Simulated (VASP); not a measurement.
# AlRu: molecular dynamics with a thermostat

AlRu, Pm-3m (no. 221), 8 atoms in the cell. PBE, molecular dynamics; PAW potentials Ru, Al (PBE set).

Ensemble: NVT; Temperature set (K): 600.

## Input

INCAR:
```
SYSTEM = AlRu
ALGO = Fast
ANDERSEN_PROB = 0.05
EDIFF = 1E-5
ENCUT = 240
GGA = PE
IBRION = 0
ISIF = 2
ISMEAR = -1
ISYM = 0
KPAR = 2
LASPH = .TRUE.
LCHARG = .FALSE.
LREAL = Auto
LWAVE = .FALSE.
MDALGO = 1
NELM = 60
NELMIN = 4
NSW = 80
POTIM = 2.0
PREC = Normal
RANDOM_SEED = 502927 0 0
SIGMA = 0.05
TEBEG = 600
TEEND = 600
```

KPOINTS:
```
k-points
0
Monkhorst-Pack
  4 4 1
```

POSCAR:
```
AlRu
1.0
    2.9916000000      0.0000000000      0.0000000000
    0.0000000000      2.9916000000      0.0000000000
    0.0000000000      0.0000000000     11.9664000000
Ru Al
4 4
Direct
    0.5000000000      0.5000000000      0.1250000000
    0.5000000000      0.5000000000      0.3750000000
    0.5000000000      0.5000000000      0.6250000000
    0.5000000000      0.5000000000      0.8750000000
    0.0000000000      0.0000000000      0.0000000000
    0.0000000000      0.0000000000      0.2500000000
    0.0000000000      0.0000000000      0.5000000000
    0.0000000000      0.0000000000      0.7500000000
```

Commands:
```
cat potpaw_PBE.64/Ru/POTCAR potpaw_PBE.64/Al/POTCAR > POTCAR
mpirun -np 2 vasp_std > vasp.out
```

## Result

- Mean temperature (K): 498
- Rise of the mean potential energy above the start (meV/atom): 51.5
- Electronic steps per ionic step after the first: 5.3

Course of the run:

| Time (fs) | Temperature (K) | Potential energy less the first (meV/atom) |
|---|---|---|
| 2 | 600 | 0.0 |
| 14 | 473 | 17.6 |
| 26 | 297 | 51.8 |
| 38 | 180 | 66.4 |
| 50 | 690 | 46.1 |
| 62 | 505 | 40.7 |
| 74 | 652 | 36.9 |
| 88 | 432 | 67.0 |
| 100 | 360 | 77.3 |
| 112 | 451 | 61.9 |
| 124 | 685 | 41.7 |
| 136 | 602 | 51.1 |
| 148 | 570 | 74.3 |
| 160 | 760 | 80.1 |

REPORT:
```
MDALGO =   1
         ANDERSEN_PROB =  0.05000000
               SCALING =       0
                 CNEXP =     9.000   14.000
           RANDOM_SEED =            502927                0                0

   original number of atomic DOF:         21
   number of independent constraints:      0
   number of active DOF:                  21

========================================
         MD step No.       1
========================================

  Atomic velocities initialized by STEP_tb

  >Energies
                    E_tot             E_pot             E_kin               EPS                ES
   e_b>   -0.55786846E+02   -0.56329744E+02    0.54289751E+00    0.00000000E+00    0.00000000E+00

  >Temperature
               T_sim     T_inst
   tmprt>    600.000    600.002

  >Thermostat, num. of collisions:                0

           RANDOM_SEED =            502927              102                0

[... steps left out ...]

========================================
         MD step No.      80
========================================

  >Energies
                    E_tot             E_pot             E_kin               EPS                ES
   e_b>   -0.55001684E+02   -0.55688957E+02    0.68727354E+00    0.00000000E+00    0.00000000E+00

  >Temperature
               T_sim     T_inst
   tmprt>    600.000    759.565

  >Thermostat, num. of collisions:                1

           RANDOM_SEED =            502927             5000                0
```

OSZICAR:
```
N       E                     dE             d eps       ncg     rms          rms(c)
DAV:   1     0.107643647275E+03    0.10764E+03   -0.11681E+04   432   0.756E+02
DAV:   2    -0.518315724871E+02   -0.15948E+03   -0.15417E+03   507   0.202E+02
DAV:   3    -0.588071302903E+02   -0.69756E+01   -0.66748E+01   535   0.392E+01
DAV:   4    -0.589649334997E+02   -0.15780E+00   -0.15660E+00   517   0.602E+00
DAV:   5    -0.589689729256E+02   -0.40394E-02   -0.40360E-02   542   0.897E-01    0.234E+01
RMM:   6    -0.565846772631E+02    0.23843E+01   -0.16283E+01   432   0.226E+01    0.495E+00
RMM:   7    -0.563792027708E+02    0.20547E+00   -0.16144E+00   435   0.735E+00    0.404E+00
RMM:   8    -0.563495178211E+02    0.29685E-01   -0.31772E-01   446   0.226E+00    0.157E+00
RMM:   9    -0.563370330611E+02    0.12485E-01   -0.94542E-02   445   0.139E+00    0.105E+00
RMM:  10    -0.563301081078E+02    0.69250E-02   -0.30215E-02   452   0.826E-01    0.456E-01
RMM:  11    -0.563301272446E+02   -0.19137E-04   -0.59909E-03   437   0.419E-01    0.301E-01
RMM:  12    -0.563319614661E+02   -0.18342E-02   -0.36927E-03   443   0.286E-01    0.404E-01
[... left out ...]
     77 T=   799. E= -.54961206E+02 F= -.55684211E+02 E0= -.55624872E+02  EK= 0.72300E+00 SP= 0.00E+00 SK= 0.00E+00
     79 T=   796. E= -.54961112E+02 F= -.55681548E+02 E0= -.55621011E+02  EK= 0.72044E+00 SP= 0.00E+00 SK= 0.00E+00
[... last step whole ...]
       N       E                     dE             d eps       ncg     rms          rms(c)
DAV:   1    -0.556889548068E+02   -0.73990E-02   -0.49578E-03   677   0.561E-01    0.279E-02
RMM:   2    -0.556891327034E+02   -0.17790E-03   -0.31434E-04   434   0.949E-02    0.108E-01
RMM:   3    -0.556889528658E+02    0.17984E-03   -0.84628E-05   413   0.556E-02    0.174E-02
RMM:   4    -0.556889574328E+02   -0.45670E-05   -0.16311E-05   250   0.179E-02
     80 T=   760. E= -.55001684E+02 F= -.55688957E+02 E0= -.55627691E+02  EK= 0.68727E+00 SP= 0.00E+00 SK= 0.00E+00
```

Limits: 160 fs of 8 atoms are too short for converged averages; the cell is only 3.0 Å across, so each atom moves in step with near copies of itself.

VASP 6.6.1 took 158 s on 2 cores (Intel Xeon Platinum 8488C (Sapphire Rapids)), a shared host.
